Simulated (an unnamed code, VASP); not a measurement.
**NiTeSe in VASP and in the unnamed code**

```
CELL_PARAMETERS angstrom
3.69661 0.00000 0.00000
-1.84830 3.20136 0.00000
0.00000 0.00000 4.90714
ATOMIC_POSITIONS crystal
Ni 0.00000 0.00000 0.01445
Te 0.66667 0.33333 0.73855
Se 0.33333 0.66667 0.24700
```

Alike in both runs: functional PBEsol; k mesh 15 × 15 × 8; occupations gaussian, width 0.1 eV; no spin polarisation.

The unnamed code relaxed the structure, and its values are those at the end. VASP's run is a single point on that final structure, the one shown.

|  | VASP | unnamed code |
| --- | --- | --- |
| version | VASP 6.6.1 | unnamed code |
| potentials or method | VASP PAW PBE potentials, release 64 (Ni, Te, Se), cutoff 520 eV | scalar-relativistic, plane waves, PAW |
| valence electrons in the cell | 22 | 50 |

The unnamed code gave:

| Quantity | Value |
| --- | --- |
| gap on the k mesh at the Fermi level (eV) | none |
| pressure (GPa) | 0.0 |
| rms of the force components (eV/Å) | 0.000 |

Task: Which values does VASP return?

Result: gap on the k mesh at the Fermi level (eV): none; pressure (GPa): 0.1; rms of the force components (eV/Å): 0.012.

VASP's potentials were made for PBE, not for PBEsol. A gap of «none» marks a metal or a gap that the smearing closes. VASP's potentials hold 22 valence electrons a cell and the unnamed code's 50, so a difference there can come from the potentials and not from the codes.

Neither program's run includes spin-orbit coupling.

Time and hardware:

|  | VASP | unnamed code |
| --- | --- | --- |
| wall time | not given | 183 s |
| run on | 1 core | 1 thread |
| processor | Intel Xeon 6975P-C | not recorded |
| launch command | `mpirun -np 1 vasp_std > vasp.out` | `dft run input.yaml --threads 1 --pin off --max-ram 1331MiB --backend cpu --events-out ev --progress --plain --runs-dir out` |

Each time is that of a single run on a shared host, so it is rough. The unnamed code's time covers its whole relaxation, of 7 steps. The unnamed code was a development build. These times show the scale of the cost.
